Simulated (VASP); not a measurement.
# FePSe3 with r2SCAN: from relaxation to properties, part 5 of 6

Aim: relax FePSe3 with r2SCAN, compute its properties on that cell and hold them against experiment. The start is a computed cell from the Materials Project.

VASP 6.6.1; r2SCAN, spin-polarised from a ferromagnetic start; plane waves and PAW (Fe, P, Se).

Still holding for the runs below: The magnetic state follows from one typed start and may not be the lowest. Experiment finds antiferromagnetic order in this phase (below 122 K, arxiv:2207.08589), so this ferromagnetic run describes another state.

So far. Step 3 (Second relaxation): It ends with a largest force of 0.010 eV/Å and a pressure of 0.04 GPa. The volume moved by under 0.01 %: the run met its threshold at the first step. Step 4 (Density, ELF and potential (r2SCAN)): In this run the pressure is 0.04 GPa, small enough to go on. The relaxed cell has a = 6.267, c = 20.468 Å (conventional setting).

## 5. Bands along the symmetry lines (r2SCAN)

The mesh alone shows little of the dispersion and can miss band extrema, so KPOINTS_OPT adds a path through the symmetry points after the self-consistent cycle.

Input file INCAR:

```
SYSTEM = FePSe3
PREC = Accurate
ENCUT = 400
EDIFF = 1E-06
NELM = 100
ISMEAR = 0
SIGMA = 0.05
LREAL = .FALSE.
ALGO = Normal
METAGGA = R2SCAN
LASPH = .TRUE.
NBANDS = 65
ISPIN = 2
MAGMOM = 3.496 3.496 -0.01 -0.01 0.098 0.098 0.098 0.098 0.098 0.098
LMAXMIX = 4
LORBIT = 11
LWAVE = .FALSE.
LCHARG = .FALSE.
KPAR = 8
```

Input file POSCAR:

```
FePSe3
1.0
    3.1337250483      1.8092555378      6.8225313530
   -3.1337237818      1.8092577314      6.8225313530
   -0.0000012665     -3.6185132692      6.8225313530
Fe P Se
2 2 6
Direct
    0.1667007289      0.1667007289      0.1667007289
    0.8332992711      0.8332992711      0.8332992711
    0.4462636254      0.4462636254      0.4462636254
    0.5537363746      0.5537363746      0.5537363746
    0.7603686243      0.0796234586      0.4199145506
    0.0796234586      0.4199145506      0.7603686243
    0.4199145506      0.7603686243      0.0796234586
    0.2396313757      0.9203765414      0.5800854494
    0.9203765414      0.5800854494      0.2396313757
    0.5800854494      0.2396313757      0.9203765414
```

Input file KPOINTS:

```
Automatic mesh
0
Gamma
4 4 4
0 0 0
```

Input file KPOINTS_OPT:

```
Line mode
12
Line-mode
Reciprocal
  0.00000000   0.00000000   0.00000000 GAMMA
  0.50000000   0.00000000   0.00000000 L

  0.50000000   0.00000000   0.00000000 L
  0.50000000   0.21354995  -0.21354995 B1

  0.78645005   0.50000000   0.21354995 B
  0.50000000   0.50000000   0.50000000 Z

  0.50000000   0.50000000   0.50000000 Z
  0.00000000   0.00000000   0.00000000 GAMMA

  0.00000000   0.00000000   0.00000000 GAMMA
  0.35677497   0.00000000  -0.35677497 X

  0.64322503   0.35677497   0.00000000 Q
  0.50000000   0.50000000   0.00000000 F

  0.50000000   0.50000000   0.00000000 F
  0.64322503   0.64322503   0.21354995 P1

  0.64322503   0.64322503   0.21354995 P1
  0.50000000   0.50000000   0.50000000 Z

  0.50000000   0.00000000   0.00000000 L
  0.78645005   0.35677497   0.35677497 P
```

PAW data sets: Fe, P and Se (PBE family, release 64).

Command:

```console
> mpirun -np 8 vasp_std
```

The log of the run:

```text
[... set-up lines as in an earlier step ...]
 entering main loop
       N       E                     dE             d eps       ncg     rms          rms(c)
DAV:   1     0.283727065325E+03    0.28373E+03   -0.19846E+04  3640   0.707E+02
DAV:   2    -0.106097519557E+03   -0.38982E+03   -0.34970E+03  3891   0.184E+02
DAV:   3    -0.148155898431E+03   -0.42058E+02   -0.40317E+02  4655   0.719E+01
DAV:   4    -0.149378972013E+03   -0.12231E+01   -0.12138E+01  4368   0.135E+01
DAV:   5    -0.149408057053E+03   -0.29085E-01   -0.29063E-01  4631   0.202E+00    0.281E+01
DAV:   6    -0.162609592684E+03   -0.13202E+02   -0.11337E+02  4857   0.791E+01    0.786E+01
DAV:   7    -0.133330055914E+03    0.29280E+02   -0.40378E+01  4618   0.741E+01    0.143E+01
DAV:   8    -0.134896064190E+03   -0.15660E+01   -0.42111E+00  4750   0.875E+00    0.903E+00
DAV:   9    -0.134806609585E+03    0.89455E-01   -0.51797E-01  5013   0.364E+00    0.493E+00
DAV:  10    -0.135050998926E+03   -0.24439E+00   -0.16287E-01  4824   0.290E+00    0.364E+00
DAV:  11    -0.134989360919E+03    0.61638E-01   -0.65151E-02  5070   0.278E+00    0.179E+00
DAV:  12    -0.134984085366E+03    0.52756E-02   -0.26254E-02  5368   0.161E+00    0.729E-01
DAV:  13    -0.134981490239E+03    0.25951E-02   -0.14103E-02  5619   0.110E+00    0.209E-01
DAV:  14    -0.134982321175E+03   -0.83094E-03   -0.33337E-03  5512   0.253E-01    0.102E-01
DAV:  15    -0.134982405134E+03   -0.83959E-04   -0.17040E-04  4910   0.833E-02    0.450E-02
DAV:  16    -0.134982424489E+03   -0.19355E-04   -0.34817E-05  5224   0.492E-02    0.339E-02
DAV:  17    -0.134982432612E+03   -0.81230E-05   -0.10997E-05  4932   0.180E-02    0.236E-02
DAV:  18    -0.134982428601E+03    0.40111E-05   -0.77316E-06  4408   0.345E-02    0.448E-03
DAV:  19    -0.134982428994E+03   -0.39266E-06   -0.21388E-06  3359   0.855E-03
   1 F= -.13498243E+03 E0= -.13497964E+03  d E =-.558272E-02  mag=     8.0001
 Start KPOINTS_OPT (optional k-point list driver)
k-point batch [1-14\108]
       N       E                     dE             ncg
DAV:   1     0.386522425857E+04   -0.44845E+04     3648
DAV:   2    -0.159334889712E+04   -0.54586E+04     3976
DAV:   3    -0.215294068701E+04   -0.55959E+03     4515
DAV:   4    -0.216723193406E+04   -0.14291E+02     4352
DAV:   5    -0.216750092319E+04   -0.26899E+00     4632
DAV:   6    -0.216751023617E+04   -0.93130E-02     4384
DAV:   7    -0.216751067663E+04   -0.44046E-03     4712
DAV:   8    -0.216751069718E+04   -0.20546E-04     4336
DAV:   9    -0.216751069818E+04   -0.10041E-05     3048
DAV:  10    -0.216751069832E+04   -0.13728E-06     2856
[...]
k-point batch [99-108\108]
       N       E                     dE             ncg
DAV:   1     0.628331824077E+04   -0.84091E+04     2600
DAV:   2     0.238052080764E+04   -0.39028E+04     2843
DAV:   3     0.197879915287E+04   -0.40172E+03     3201
DAV:   4     0.196834033639E+04   -0.10459E+02     3112
DAV:   5     0.196814648804E+04   -0.19385E+00     3288
DAV:   6     0.196813977167E+04   -0.67164E-02     3160
DAV:   7     0.196813945511E+04   -0.31657E-03     3328
DAV:   8     0.196813943825E+04   -0.16861E-04     3120
DAV:   9     0.196813943739E+04   -0.85645E-06     2240
```

The job ended after 13 min (8 MPI ranks of Intel Xeon 6975P-C (Granite Rapids), shared host; peak memory 5.2 GiB; 1.7 h of CPU time).

From OUTCAR (step 5):

```text
   k-points           NKPTS =     14   k-points in BZ     NKDIM =     14   number of bands    NBANDS=     65

   NELECT =      62.0000    total number of electrons

 E-fermi :   3.5811

 spin component 1
 k-point     1 :       0.0000    0.0000    0.0000
  band No.  band energies     occupation
    ...
     31       2.0320      1.00000
     32       2.4079      1.00000
     33       2.4079      1.00000
     34       3.0989      1.00000
     35       3.0989      1.00000
     36       5.0834      0.00000
     37       5.4079      0.00000
     38       6.1399      0.00000
     39       6.1399      0.00000
     40       6.6312      0.00000
    ...

 k-point     5 :       0.5000    0.2500    0.0000
  band No.  band energies     occupation
    ...
     31       1.6659      1.00000
     32       1.7794      1.00000
     33       2.6547      1.00000
     34       2.8559      1.00000
     35       3.1127      1.00000
     36       5.1680      0.00000
     37       5.3630      0.00000
     38       6.0188      0.00000
     39       6.4130      0.00000
     40       6.5232      0.00000
    ...

  Total        0.0378675      0.0378675      0.0931801      0.0000003      0.0000000      0.0000000
  in kB        0.2614083      0.2614083      0.6432444      0.0000019      0.0000000      0.0000000
  external PRESSURE =       0.3886870 kB  Pullay stress =       0.0000000 kB

 POSITION                                       TOTAL-FORCE (eV/Angst)
 -----------------------------------------------------------------------------------
     -0.00000      0.00000      3.41196        -0.000000      0.000000     -0.002196
     -0.00000     -0.00000     17.05563        -0.000000      0.000000      0.002196
      0.00000     -0.00000      9.13394         0.000000      0.000000     -0.004701
     -0.00000      0.00000     11.33365        -0.000000      0.000000      0.004701
      2.13327      0.00029      8.59575        -0.007513      0.006203      0.000664
     -1.06638     -1.84761      8.59575         0.009129      0.003405      0.000664
     -1.06689      1.84732      8.59575        -0.001616     -0.009609      0.000664
     -2.13327     -0.00029     11.87184         0.007513     -0.006203     -0.000664
      1.06638      1.84761     11.87184        -0.009129     -0.003405     -0.000664
      1.06689     -1.84732     11.87184         0.001616      0.009609     -0.000664
 -----------------------------------------------------------------------------------
    total drift:                               -0.000000      0.000000      0.000000

  FREE ENERGIE OF THE ION-ELECTRON SYSTEM (eV)
  ---------------------------------------------------
  free  energy   TOTEN  =      -134.9824289935 eV

  energy  without entropy=     -134.9768462719  energy(sigma->0) =     -134.97963763

[... 12 parts as in an earlier step ...]

[... 10 further parts left out ...]
```

The k-mesh is coarse for a metal. Spin-orbit coupling is off here; it would split degenerate levels.

Numbers from this step:

| Quantity | Value |
| --- | --- |
| bands | 65 |
| pressure | 0.03887 GPa |
| metallic | yes |

Spin up. The electronic bands at the labelled points (eV, zero at the Fermi level; v1 is the highest filled band, c1 the lowest empty one):

```csv
point,v4,v3,v2,v1,c1,c2,c3,c4
Γ,-1.17,-1.17,-0.48,-0.48,1.50,1.83,2.56,2.56
0.45 of the way,-1.23,-1.03,-0.94,-0.57,2.02,2.12,2.64,2.81
L,-1.45,-1.16,-0.81,-0.53,1.90,2.00,2.30,2.83
0.55 of the way,-1.47,-1.04,-0.90,-0.31,1.42,1.70,2.37,2.69
B1,-1.55,-1.16,-0.76,-0.30,1.41,1.72,2.43,2.64
jump to B,-1.55,-1.16,-0.76,-0.30,1.41,1.72,2.43,2.64
0.55 of the way,-1.51,-1.14,-0.94,-0.60,1.93,2.17,2.83,3.00
Z,-1.40,-1.40,-0.51,-0.51,1.73,1.87,2.74,2.74
0.55 of the way,-1.30,-1.30,-0.48,-0.48,1.59,1.86,2.61,2.61
Γ,-1.17,-1.17,-0.48,-0.48,1.50,1.83,2.56,2.56
0.45 of the way,-1.45,-1.00,-0.90,-0.52,1.87,2.07,2.57,2.83
X,-1.54,-1.03,-0.89,-0.24,1.34,1.69,2.42,2.55
jump to Q,-1.54,-1.03,-0.89,-0.24,1.34,1.69,2.42,2.55
0.45 of the way,-1.60,-1.12,-0.70,-0.39,1.58,1.84,2.42,2.88
F,-1.65,-1.20,-0.59,-0.49,1.78,1.96,2.52,3.11
0.45 of the way,-1.59,-1.20,-0.60,-0.51,1.81,1.96,2.52,3.10
P1,-1.47,-1.21,-0.64,-0.54,1.89,1.99,2.52,3.06
0.55 of the way,-1.33,-1.20,-0.98,-0.60,1.98,2.18,2.80,2.99
Z,-1.40,-1.40,-0.51,-0.51,1.73,1.87,2.74,2.74
jump to L,-1.45,-1.16,-0.81,-0.53,1.90,2.00,2.30,2.83
0.55 of the way,-1.32,-1.29,-0.73,-0.52,1.89,1.98,2.40,2.92
P,-1.47,-1.21,-0.64,-0.54,1.89,1.99,2.52,3.06
```

Of the projections kept (Fe, P, Se), the largest for each band there; the rest of the weight can lie on other orbitals:

```csv
point,v4,v3,v2,v1,c1,c2,c3,c4
Γ,Se 0.64,Se 0.64,Se 0.71,Se 0.71,Se 0.57,Se 0.68,Se 0.61,Se 0.61
L,Se 0.61,Se 0.61,Se 0.63,Se 0.70,Se 0.73,Se 0.59,Se 0.62,P 0.47
B1,Se 0.55,Se 0.62,Se 0.66,Se 0.73,Se 0.70,Se 0.54,Se 0.59,Se 0.59
B,Se 0.55,Se 0.63,Se 0.66,Se 0.73,Se 0.70,Se 0.54,Se 0.59,Se 0.59
Z,Se 0.70,Se 0.70,Se 0.71,Se 0.71,Se 0.61,Se 0.67,Se 0.60,Se 0.60
Γ,Se 0.64,Se 0.64,Se 0.71,Se 0.71,Se 0.57,Se 0.68,Se 0.61,Se 0.61
```

Spin down. The electronic bands at the labelled points (eV, zero at the Fermi level; # counts the bands kept):

```csv
point,#16,#17,#18,#19,#20,#21,#22,#23
Γ,-1.50,-1.50,-0.11,-0.11,0.31,0.31,0.74,1.24
0.45 of the way,-1.92,-1.77,-0.15,-0.11,0.21,0.42,0.95,1.21
L,-2.10,-1.66,-0.53,-0.13,0.19,0.55,1.06,1.13
0.55 of the way,-1.84,-1.71,-0.77,-0.10,0.03,0.58,1.09,1.13
B1,-1.95,-1.71,-0.76,-0.07,-0.01,0.59,1.11,1.14
jump to B,-1.95,-1.71,-0.76,-0.07,-0.01,0.59,1.11,1.14
0.55 of the way,-2.14,-1.81,-0.24,-0.02,0.20,0.43,1.12,1.21
Z,-1.53,-1.53,-0.10,-0.10,0.31,0.31,0.83,1.24
0.55 of the way,-1.51,-1.51,-0.11,-0.11,0.31,0.31,0.79,1.24
Γ,-1.50,-1.50,-0.11,-0.11,0.31,0.31,0.74,1.24
0.45 of the way,-1.89,-1.79,-0.35,-0.01,0.16,0.47,0.99,1.19
X,-1.89,-1.65,-0.80,-0.08,-0.03,0.59,1.10,1.14
jump to Q,-1.89,-1.65,-0.80,-0.08,-0.03,0.59,1.10,1.14
0.45 of the way,-1.90,-1.82,-0.64,-0.12,0.10,0.57,1.08,1.15
F,-2.08,-1.78,-0.50,-0.13,0.18,0.55,1.07,1.15
0.45 of the way,-2.06,-1.80,-0.49,-0.13,0.18,0.55,1.07,1.16
P1,-1.99,-1.85,-0.45,-0.12,0.18,0.54,1.08,1.19
0.55 of the way,-2.23,-1.78,-0.11,-0.10,0.22,0.40,1.09,1.22
Z,-1.53,-1.53,-0.10,-0.10,0.31,0.31,0.83,1.24
jump to L,-2.10,-1.66,-0.53,-0.13,0.19,0.55,1.06,1.13
0.55 of the way,-2.04,-1.78,-0.50,-0.12,0.19,0.55,1.06,1.18
P,-1.99,-1.85,-0.45,-0.12,0.18,0.54,1.08,1.19
```

Of the projections kept (Fe, P, Se), the largest for each band there; the rest of the weight can lie on other orbitals:

```csv
point,#16,#17,#18,#19,#20,#21,#22,#23
Γ,Se 0.80,Se 0.80,Fe 0.97,Fe 0.97,Fe 0.91,Fe 0.91,Fe 0.88,Fe 0.99
L,Se 0.78,Se 0.88,Fe 0.87,Fe 0.92,Fe 0.97,Fe 0.91,Fe 0.93,Fe 0.92
B1,Se 0.73,Se 0.79,Fe 0.82,Fe 0.94,Fe 0.95,Fe 0.91,Fe 0.95,Fe 0.91
B,Se 0.73,Se 0.79,Fe 0.82,Fe 0.94,Fe 0.95,Fe 0.91,Fe 0.95,Fe 0.91
Z,Se 0.81,Se 0.81,Fe 0.97,Fe 0.97,Fe 0.91,Fe 0.90,Fe 0.81,Fe 0.99
Γ,Se 0.80,Se 0.80,Fe 0.97,Fe 0.97,Fe 0.91,Fe 0.91,Fe 0.88,Fe 0.99
```

There is no gap at this level.

## 6. Density of states (r2SCAN)

Here the states are counted by energy and projected on the atoms. The mesh is finer than in the run before.

Edit INCAR of step 5 so:

```diff
@@ -5,3 +5,3 @@
 NELM = 100
-ISMEAR = 0
+ISMEAR = -5
 SIGMA = 0.05
@@ -19 +19,2 @@
 KPAR = 8
+NEDOS = 2001
```

POSCAR is that of step 5.

Input file KPOINTS:

```
Automatic mesh
0
Gamma
6 6 6
0 0 0
```

Command:

```console
> mpirun -np 8 vasp_std
```

The log of the run:

```text
[... set-up lines as in an earlier step ...]
 entering main loop
       N       E                     dE             d eps       ncg     rms          rms(c)
DAV:   1     0.284688465785E+03    0.28469E+03   -0.19951E+04 10400   0.707E+02
DAV:   2    -0.106292494059E+03   -0.39098E+03   -0.35158E+03 11122   0.184E+02
DAV:   3    -0.148176786972E+03   -0.41884E+02   -0.40275E+02 13147   0.717E+01
DAV:   4    -0.149356025536E+03   -0.11792E+01   -0.11702E+01 12536   0.133E+01
DAV:   5    -0.149384146652E+03   -0.28121E-01   -0.28084E-01 13160   0.198E+00    0.280E+01
DAV:   6    -0.162339711020E+03   -0.12956E+02   -0.11170E+02 13644   0.794E+01    0.783E+01
DAV:   7    -0.133353214854E+03    0.28986E+02   -0.40287E+01 13095   0.741E+01    0.142E+01
DAV:   8    -0.134915754907E+03   -0.15625E+01   -0.42450E+00 13639   0.892E+00    0.899E+00
DAV:   9    -0.134820920198E+03    0.94835E-01   -0.49651E-01 14400   0.348E+00    0.484E+00
DAV:  10    -0.135064939182E+03   -0.24402E+00   -0.15348E-01 13765   0.289E+00    0.362E+00
DAV:  11    -0.134999083401E+03    0.65856E-01   -0.61574E-02 14405   0.276E+00    0.177E+00
DAV:  12    -0.134993586964E+03    0.54964E-02   -0.25155E-02 15324   0.160E+00    0.714E-01
DAV:  13    -0.134991035445E+03    0.25515E-02   -0.13692E-02 16122   0.109E+00    0.201E-01
DAV:  14    -0.134991805390E+03   -0.76994E-03   -0.32314E-03 15816   0.239E-01    0.100E-01
DAV:  15    -0.134991879708E+03   -0.74318E-04   -0.15243E-04 14205   0.793E-02    0.444E-02
DAV:  16    -0.134991903265E+03   -0.23557E-04   -0.35400E-05 15040   0.554E-02    0.317E-02
DAV:  17    -0.134991905960E+03   -0.26951E-05   -0.12106E-05 14058   0.177E-02    0.221E-02
DAV:  18    -0.134991899240E+03    0.67194E-05   -0.66478E-06 12272   0.331E-02    0.421E-03
DAV:  19    -0.134991899693E+03   -0.45274E-06   -0.18838E-06  8679   0.824E-03
   1 F= -.13499190E+03 E0= -.13499190E+03  d E =0.000000E+00  mag=     8.0002
 -----------------------------------------------------------------------------
|                                                                             |
|           W    W    AA    RRRRR   N    N  II  N    N   GGGG   !!!           |
|           W    W   A  A   R    R  NN   N  II  NN   N  G    G  !!!           |
|           W    W  A    A  R    R  N N  N  II  N N  N  G       !!!           |
|           W WW W  AAAAAA  RRRRR   N  N N  II  N  N N  G  GGG   !            |
|           WW  WW  A    A  R   R   N   NN  II  N   NN  G    G                |
|           W    W  A    A  R    R  N    N  II  N    N   GGGG   !!!           |
|                                                                             |
|     Tetrahedron method does not include variations of the Fermi             |
|     occupations, so forces and stress will be inaccurate. We suggest        |
|     using a different smearing scheme ISMEAR = 1 or 2 for metals in         |
|     relaxations.                                                            |
|                                                                             |
 -----------------------------------------------------------------------------
```

Wall time 8.1 min (8 MPI ranks); peak memory 6.8 GiB; 64 min of CPU time.

From OUTCAR (step 6):

```text
   k-points           NKPTS =     40   k-points in BZ     NKDIM =     40   number of bands    NBANDS=     65

   NELECT =      62.0000    total number of electrons

 E-fermi :   3.5593

 spin component 1
 k-point     1 :       0.0000    0.0000    0.0000
  band No.  band energies     occupation
    ...
     31       2.0308      1.00000
     32       2.4062      1.00000
     33       2.4062      1.00000
     34       3.0970      1.00000
     35       3.0970      1.00000
     36       5.0833      0.00000
     37       5.4081      0.00000
     38       6.1404      0.00000
     39       6.1404      0.00000
     40       6.6318      0.00000
    ...

 k-point     2 :       0.1667    0.0000   -0.0000
  band No.  band energies     occupation
    ...
     31       1.8111      1.00000
     32       2.4150      1.00000
     33       2.4806      1.00000
     34       2.7315      1.00000
     35       3.0532      1.00000
     36       5.5095      0.00000
     37       5.6542      0.00000
     38       6.2025      0.00000
     39       6.2296      0.00000
     40       6.5887      0.00000
    ...

  Total        0.0073171      0.0073171      0.0823862      0.0000001      0.0000000      0.0000000
  in kB        0.0505115      0.0505115      0.5687317      0.0000009      0.0000000      0.0000000
  external PRESSURE =       0.2232516 kB  Pullay stress =       0.0000000 kB

 POSITION                                       TOTAL-FORCE (eV/Angst)
 -----------------------------------------------------------------------------------
     -0.00000      0.00000      3.41196         0.000000     -0.000000     -0.001990
     -0.00000     -0.00000     17.05563         0.000000     -0.000000      0.001990
      0.00000     -0.00000      9.13394        -0.000000     -0.000000     -0.005318
     -0.00000      0.00000     11.33365         0.000000     -0.000000      0.005318
      2.13327      0.00029      8.59575         0.001132      0.006135      0.002203
     -1.06638     -1.84761      8.59575         0.004747     -0.004048      0.002203
     -1.06689      1.84732      8.59575        -0.005879     -0.002087      0.002203
     -2.13327     -0.00029     11.87184        -0.001132     -0.006135     -0.002203
      1.06638      1.84761     11.87184        -0.004747      0.004048     -0.002203
      1.06689     -1.84732     11.87184         0.005879      0.002087     -0.002203
 -----------------------------------------------------------------------------------
    total drift:                               -0.000000      0.000000      0.000000

  FREE ENERGIE OF THE ION-ELECTRON SYSTEM (eV)
  ---------------------------------------------------
  free  energy   TOTEN  =      -134.9918996930 eV

  energy  without entropy=     -134.9918996930  energy(sigma->0) =     -134.99189969

 magnetization (x)
# of ion       s       p       d       tot
------------------------------------------
    1        0.030   0.019   3.447   3.496
    2        0.030   0.019   3.447   3.496
    3       -0.007  -0.003   0.000  -0.010
    4       -0.007  -0.003   0.000  -0.010
    5        0.009   0.089   0.000   0.099
    6        0.009   0.089   0.000   0.099
    7        0.009   0.089   0.000   0.099
    8        0.009   0.089   0.000   0.099
    9        0.009   0.089   0.000   0.099
   10        0.009   0.089   0.000   0.099
--------------------------------------------------
tot          0.103   0.565   6.896   7.564

[... 6 parts as in an earlier step ...]

[... 15 further parts left out ...]
```

With tetrahedra the forces and stress of a metal are not exact derivatives of the energy.

This step gave:

```yaml
irreducible_k_points: 40
free_energy_toten: -134.9919 eV
fermi_energy: 3.559 eV
pressure: 0.02233 GPa
dos_at_the_fermi_level: 2.019 states/eV/cell
```

The density of states has structure finer than the step of the table below, so its rows give means over 1 eV, whole bins alone (the curve runs from -12.0 to 4.13 eV). Peaks (eV: height): total up -4.7: 12.5, -3.8: 12.2, -3.5: 10.8, -3.2: 7.96; total down -2.2: 8.46, -0.1: 9.32, 0.6: 7.21, 1.2: 11.4; Fe d up -4.7: 7.1, -4.2: 4.76, -3.7: 7.95, -3.5: 7.59; Fe d down -0.1: 7.57, 0.1: 4.77, 0.6: 5.97, 1.2: 8.86; Se p up -2.9: 2.82, -2.7: 2.51, -0.8: 2.64, -0.5: 2.81.

States under -12.0 eV and over 4.1 eV are left out. Density of states against energy, zero at the Fermi level; means over each step; 7 of 18 lines; values in states/eV/cell:

```csv
energy (eV),total up,total down,Fe d up,Fe d down,Se p up,Se p down,P p up
-11,0.858,0.930,0.00419,0.00259,0.0292,0.0314,0.0434
-10,0.0700,0.0126,5.4e-4,2.4e-5,0.00996,0.00178,9.3e-4
-9,0.927,0.986,0.0212,0.00962,0.127,0.136,0.0119
-8,0,0,0,0,0,0,0
-7,1.73,0.955,0.0661,0.00465,0.421,0.209,0.315
-6,2.56,3.17,0.173,0.0391,0.746,0.949,0.376
-5,4.96,0.913,2.60,0.00833,0.892,0.332,0.136
-4,6.44,2.46,4.05,0.0636,0.816,0.924,0.134
-3,4.94,4.76,1.38,0.339,1.51,2.00,0.129
-2,2.59,4.70,0.323,0.560,1.11,2.09,0.0503
-1,3.28,0.367,0.705,0.239,1.39,0.0211,0.0372
0,0.440,3.01,0.0868,2.43,0.214,0.107,0.00101
1,0.0472,3.64,2.6e-4,2.70,0.0160,0.206,0.00102
2,2.28,4.68,0.0464,2.17,0.705,0.857,0.138
3,3.17,2.86,0.0366,0.300,0.594,0.634,0.486
```

The finer mesh and the other smearing move the Fermi level by -0.02 eV from the 4×4×4 run, a small shift, which tests the Fermi level alone. Of the states within 0.3 eV of the Fermi level, the largest shares in the PAW spheres are Fe d 81 %. The rest lies in smaller channels or between the spheres.

(Part 5 of 6 ends here.)

[Lines on the potential files, build, host, timing and source positions are cut from VASP's logs without a mark.]

[Logs are printed without paths, hosts, clocks, repeated set-up lines and the standing remarks that a program may print on its own settings, such as how far it seeks lower states.]

[Hosts, paths, dates, database ids (printed as entryN), source tags and the programs' standing remarks are cut or masked in the printed files.]

[A measured line is paired with the nearest computed mode of its activity, which favours agreement.]

[In band tables of VASP the shares of atoms and orbitals are scaled to a sum of 1 inside the atoms' spheres.]
